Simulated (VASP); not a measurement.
# NbZn3 (Pm-3m) in VASP: single point with PBEsol

Aim: the single point of NbZn3 with PBEsol.

All numbers are computed with VASP 6.6.1; they aren't measurements. Logs are shortened: lines on timing, memory, paths and dates and some standing lists are left out, and cuts for length are marked.

### Step 1. The cell of the first run

Symmetry: Pm-3m, No. 221, cubic system. The conventional cell has a = 3.934 Å, b = 3.934 Å, c = 3.934 Å, α = 90.00°, β = 90.00°, γ = 90.00°. Within 3.7 Å of Nb (site symmetry m-3m) lie 12 Zn at 2.78 Å. Zn (site symmetry 4/mmm) has 4 Nb at 2.78 Å and 8 Zn at 2.78 Å within 3.7 Å.

### Step 2. Single point, PBEsol, collinear spin, zero start

Contents of INCAR:

```
SYSTEM = NbZn3
PREC = Accurate ; ENCUT = 520
EDIFF = 1E-7 ; ISMEAR = -1
SIGMA = 0.1 ; LREAL = .False.
LASPH = .True. ; NELM = 150
ALGO = Normal ; ISIF = 2
LWAVE = .False. ; LCHARG = .True.
ISPIN = 2 ; MAGMOM = 0 0 0 0
LORBIT = 11 ; LMAXMIX = 4
GGA = PS ; LELF = .True.
LVHAR = .True. ; NBANDS = 36
```

Contents of KPOINTS:

```
regular mesh
0
Gamma
  5 5 5
  0 0 0
```

Contents of POSCAR:

```
NbZn3
1.0
    3.9340000000      0.0000000000      0.0000000000
    0.0000000000      3.9340000000      0.0000000000
    0.0000000000      0.0000000000      3.9340000000
Nb Zn
1 3
Direct
    0.0000000000      0.0000000000      0.0000000000
    0.0000000000      0.5000000000      0.5000000000
    0.5000000000      0.0000000000      0.5000000000
    0.5000000000      0.5000000000      0.0000000000
```

Potentials or basis: VASP PAW PBE potentials, release 64 (Nb_sv, Zn).

Run with:

```
$ cat potpaw_PBE.64/Nb_sv/POTCAR potpaw_PBE.64/Zn/POTCAR > POTCAR
$ mpirun -np 1 vasp_std > vasp.out
```

OUTCAR:

```text
SYSTEM = NbZn3
   PREC = Accurate
   ENCUT = 520
   EDIFF = 1E-7
   ISMEAR = -1
   LREAL = .False.
   LASPH = .True.
   NELM = 150
   ISIF = 2
   ISPIN = 2
   LORBIT = 11
   GGA = PS

 ion  position               nearest neighbor table
   1  0.000  0.000  0.000-   2 2.78   3 2.78   4 2.78   2 2.78   3 2.78   2 2.78   4 2.78   2 2.78
                             3 2.78   4 2.78   3 2.78   4 2.78
   2  0.000  0.500  0.500-   1 2.78   3 2.78   4 2.78   1 2.78   4 2.78   1 2.78   3 2.78   1 2.78
                             3 2.78   4 2.78   4 2.78   3 2.78
   3  0.500  0.000  0.500-   1 2.78   2 2.78   4 2.78   1 2.78   4 2.78   2 2.78   4 2.78   4 2.78
                             1 2.78   2 2.78   1 2.78   2 2.78
   4  0.500  0.500  0.000-   1 2.78   2 2.78   3 2.78   2 2.78   3 2.78   1 2.78   3 2.78   3 2.78
                             1 2.78   2 2.78   2 2.78   1 2.78

  LATTYP: Found a simple cubic cell.
 ALAT       =     3.9340000000

  Lattice vectors:

 A1 = (   3.9340000000,   0.0000000000,   0.0000000000)
 A2 = (   0.0000000000,   3.9340000000,   0.0000000000)
 A3 = (   0.0000000000,   0.0000000000,   3.9340000000)

Analysis of symmetry for initial positions (statically):
=====================================================================
 Subroutine PRICEL returns:
 Original cell was already a primitive cell.

 Routine SETGRP: Setting up the symmetry group for a
 simple cubic supercell.

 Subroutine GETGRP returns: Found 48 space group operations
 (whereof 48 operations were pure point group operations)
 out of a pool of 48 trial point group operations.

The static configuration has the point symmetry O_h .

Analysis of symmetry for dynamics (positions and initial velocities):
=====================================================================
 Subroutine PRICEL returns:
 Original cell was already a primitive cell.

 Routine SETGRP: Setting up the symmetry group for a
 simple cubic supercell.

 Subroutine GETGRP returns: Found 48 space group operations
 (whereof 48 operations were pure point group operations)
 out of a pool of 48 trial point group operations.

The dynamic configuration has the point symmetry O_h .

Analysis of structural, dynamic, and magnetic symmetry:
=====================================================================
 Subroutine PRICEL returns:
 Original cell was already a primitive cell.

 Routine SETGRP: Setting up the symmetry group for a
 simple cubic supercell.

 Subroutine GETGRP returns: Found 48 space group operations
 (whereof 48 operations were pure point group operations)
 out of a pool of 48 trial point group operations.

The overall configuration has the point symmetry O_h .

 Subroutine INISYM returns: Found 48 space group operations
 (whereof 48 operations are pure point group operations),
 and found     1 'primitive' translations

----------------------------------------------------------------------------------------

                                     Primitive cell

  volume of cell :      60.8840

  direct lattice vectors                    reciprocal lattice vectors
     3.934000000  0.000000000  0.000000000     0.254194204  0.000000000  0.000000000
     0.000000000  3.934000000  0.000000000     0.000000000  0.254194204  0.000000000
     0.000000000  0.000000000  3.934000000     0.000000000  0.000000000  0.254194204

  length of vectors
     3.934000000  3.934000000  3.934000000     0.254194204  0.254194204  0.254194204

  position of ions in fractional coordinates (direct lattice)
     0.000000000  0.000000000  0.000000000
     0.000000000  0.500000000  0.500000000
     0.500000000  0.000000000  0.500000000
     0.500000000  0.500000000  0.000000000

  ion indices of the primitive-cell ions
   primitive index   ion index
                 1           1
                 2           2
                 3           3
                 4           4

----------------------------------------------------------------------------------------

 KPOINTS: regular mesh

Automatic generation of k-mesh.
 Grid dimensions read from file:
 generate k-points for:    5    5    5

 Generating k-lattice:

  Cartesian coordinates                     Fractional coordinates (reciprocal lattice)
     0.050838841  0.000000000  0.000000000     0.200000000  0.000000000  0.000000000
     0.000000000  0.050838841  0.000000000     0.000000000  0.200000000  0.000000000
     0.000000000  0.000000000  0.050838841     0.000000000  0.000000000  0.200000000

  Length of vectors
     0.050838841  0.050838841  0.050838841

  Shift w.r.t. Gamma in fractional coordinates (k-lattice)
     0.000000000  0.000000000  0.000000000

 Subroutine IBZKPT returns following result:
 ===========================================

 Found     10 irreducible k-points:

 Following reciprocal coordinates:
            Coordinates               Weight
  0.000000  0.000000  0.000000      1.000000
  0.200000  0.000000  0.000000      6.000000
  0.400000  0.000000  0.000000      6.000000
  0.200000  0.200000  0.000000     12.000000
  0.400000  0.200000  0.000000     24.000000
  0.400000  0.400000  0.000000     12.000000
  0.200000  0.200000  0.200000      8.000000
  0.400000  0.200000  0.200000     24.000000
  0.400000  0.400000  0.200000     24.000000
  0.400000  0.400000  0.400000      8.000000
   k-points           NKPTS =     10   k-points in BZ     NKDIM =     10   number of bands    NBANDS=     36
   number of dos      NEDOS =    301   number of ions     NIONS =      4
   total plane-waves  NPLWV =  27000
   dimension x,y,z NGX =    30 NGY =   30 NGZ =   30
   dimension x,y,z NGXF=    60 NGYF=   60 NGZF=   60
   ions per type =               1   3
   NGX,Y,Z   is equivalent  to a cutoff of  12.68, 12.68, 12.68 a.u.
   NGXF,Y,Z  is equivalent  to a cutoff of  25.36, 25.36, 25.36 a.u.
 SYSTEM =  NbZn3
   PREC   = accura    normal or accurate (medium, high low for compatibility)
   ISTART =      0    job   : 0-new  1-cont  2-samecut
   ICHARG =      2    charge: 1-file 2-atom 10-const
   ISPIN  =      2    spin polarized calculation?
   LNONCOLLINEAR =      F non collinear calculations
   LSORBIT =      F    spin-orbit coupling
   LASPH  =      T    aspherical Exc in radial PAW
   ENCUT  =  520.0 eV  38.22 Ry    6.18 a.u.   7.31  7.31  7.31*2*pi/ulx,y,z
   NELM   =    150;   NELMIN=  2; NELMDL= -5     # of ELM steps
   EDIFF  = 0.1E-06   stopping-criterion for ELM
   LREAL  =      F    real-space projection
   EDIFFG = 0.1E-05   stopping-criterion for IOM
   NSW    =      0    number of steps for IOM
   IBRION =     -1    ionic relax: 0-MD 1-quasi-New 2-CG
   NFREE  =      0    steps in history (QN), initial steepest desc. (CG)
   ISIF   =      2    stress and relaxation
   ISYM   =      2    0-nonsym 1-usesym 2-fastsym
   POTIM  = 0.5000    time-step for ionic-motion
   TEBEG  =    0.0;   TEEND  =   0.0 temperature during run
   PSTRESS=    0.0 pullay stress
   NELECT =      49.0000    total number of electrons
   NUPDOWN=      -1.0000    fix difference up-down
   EMIN   =  10.00;   EMAX   =-10.00  energy-range for DOS
   EFERMI =   0.00;   METHOD = LEGACY
   ISMEAR =    -1;   SIGMA  =   0.10  broadening in eV -4-tet -1-fermi 0-gaus
   EFERMI_NEDOS =   21; number of points for ismear=-14 and -15
   IALGO  =     38    algorithm
   IMIX   =      4    mixing-type and parameters
     AMIX     =   0.40;   BMIX     =  1.00
     AMIX_MAG =   1.60;   BMIX_MAG =  1.00
  volume/ion in A,a.u.               =      15.22       102.72
  Fermi-wavevector in a.u.,A,eV,Ry     =   1.522787  2.877650 31.550282  2.318880
  Thomas-Fermi vector in A             =   2.631319
   LORBIT       =     11    0 simple, 1 ext, 2 COOP (PROOUT), +10 PAW based schemes
   GGA     = PS    functional components
   LHFCALC =     F    Hartree Fock is set to
   AEXX    =    0.0000 exact exchange contribution
   IVDW    =     0    specifies the selected vdW correction
   LEPSILON=     F    determine dielectric tensor
   LRPA    =     F    only Hartree local field effects (RPA)
 spin polarized calculation
  energy-cutoff  :      520.00
  volume of cell :       60.88
 maximum number of plane-waves:      1651
 NGX is ok and might be reduce to    30
   NGX = 15   NGY = 15   NGZ = 15

 number of electron      48.9999994 magnetization       0.0000675

 number of electron      48.9999994 magnetization      -0.0000043

 Free energy of the ion-electron system (eV)
  ---------------------------------------------------
  ext. energy  EPLUGINS =         0.00000000
  ---------------------------------------------------
  free energy    TOTEN  =       -16.37602095 eV

  energy without entropy =      -16.29920764  energy(sigma->0) =      -16.33761430

 E-fermi :   5.0134     XC(G=0): -12.2182

 val. band max:        4.9385428946   @ k =   0.4000   0.4000   0.0000
 cond. band min:       5.5795404168   @ k =   0.0000   0.0000   0.0000
 fundamental gap:      0.6409975221
 Fermi energy:         5.0133974897

 spin component 1

 k-point     1 :       0.0000    0.0000    0.0000
  band No.  band energies     occupation
      1     -49.4208      1.00000
      2     -25.5095      1.00000
      3     -25.5095      1.00000
      4     -25.5095      1.00000
      5      -4.0697      1.00000
      6      -2.3899      1.00000
[... 379 lines left out ...]
     35      18.2850      0.00000
     36      20.3497      0.00000
 Fermi energy:         5.0133974897

 spin component 2

 k-point     1 :       0.0000    0.0000    0.0000
  band No.  band energies     occupation
      1     -49.4208      1.00000
      2     -25.5095      1.00000
      3     -25.5095      1.00000
      4     -25.5095      1.00000
      5      -4.0697      1.00000
      6      -2.3899      1.00000
[... 379 lines left out ...]
     35      18.2850      0.00000
     36      20.3497      0.00000

------------------------ aborting loop because EDIFF is reached ----------------------------------------

  FORCE on cell =-STRESS in cart. coord.  units (eV):
  Direction    XX          YY          ZZ          XY          YZ          ZX
  --------------------------------------------------------------------------------------
  -------------------------------------------------------------------------------------
  Total       -1.9024382     -1.9024382     -1.9024382      0.0000000      0.0000000      0.0000000
  in kB      -50.0631395    -50.0631395    -50.0631395      0.0000000      0.0000000      0.0000000
  external PRESSURE =     -50.0631395 kB  Pullay stress =       0.0000000 kB

 VOLUME and BASIS-vectors are now :
 -----------------------------------------------------------------------------
  energy-cutoff  :      520.00
  volume of cell :       60.88
      direct lattice vectors                 reciprocal lattice vectors
     3.934000000  0.000000000  0.000000000     0.254194204  0.000000000  0.000000000
     0.000000000  3.934000000  0.000000000     0.000000000  0.254194204  0.000000000
     0.000000000  0.000000000  3.934000000     0.000000000  0.000000000  0.254194204

 POSITION                                       TOTAL-FORCE (eV/Angst)
 -----------------------------------------------------------------------------------
      0.00000      0.00000      0.00000         0.000000      0.000000      0.000000
      0.00000      1.96700      1.96700         0.000000      0.000000      0.000000
      1.96700      0.00000      1.96700         0.000000      0.000000      0.000000
      1.96700      1.96700      0.00000         0.000000      0.000000      0.000000
 -----------------------------------------------------------------------------------
    total drift:                                0.000000      0.000000     -0.000000

  FREE ENERGIE OF THE ION-ELECTRON SYSTEM (eV)
  ---------------------------------------------------
  free  energy   TOTEN  =       -16.3760209548 eV

  energy  without entropy=      -16.2992076412  energy(sigma->0) =      -16.33761430

 total charge

# of ion       s       p       d       tot
------------------------------------------
    1        2.140   5.989   2.464  10.593
    2        0.632   0.523   9.714  10.870
    3        0.632   0.523   9.714  10.870
    4        0.632   0.523   9.714  10.870
--------------------------------------------------
tot          4.037   7.559  31.607  43.203

 magnetization (x)

# of ion       s       p       d       tot
------------------------------------------
    1        0.000  -0.000  -0.000  -0.000
    2       -0.000  -0.000   0.000  -0.000
    3       -0.000  -0.000   0.000  -0.000
    4       -0.000  -0.000   0.000  -0.000
--------------------------------------------------
tot          0.000  -0.000  -0.000  -0.000
```

It took 33 s on 1 thread of Intel Xeon Platinum 8488C (Sapphire Rapids), shared host; peak memory 0.19 GiB.

What came out:

| Item | Value |
| --- | --- |
| Free energy | -16.3760 eV |
| Pressure | -5.0 GPa |
| Net moment | 0.00 μB per cell |
| Valence electrons inside the program's atomic spheres | Nb 10.59; Zn 10.87 |

Caveat: the cell stands under tension; no moment was typed at the start, so none could form; the PAW data sets were made with another functional, which shifts forces and pressure a little.
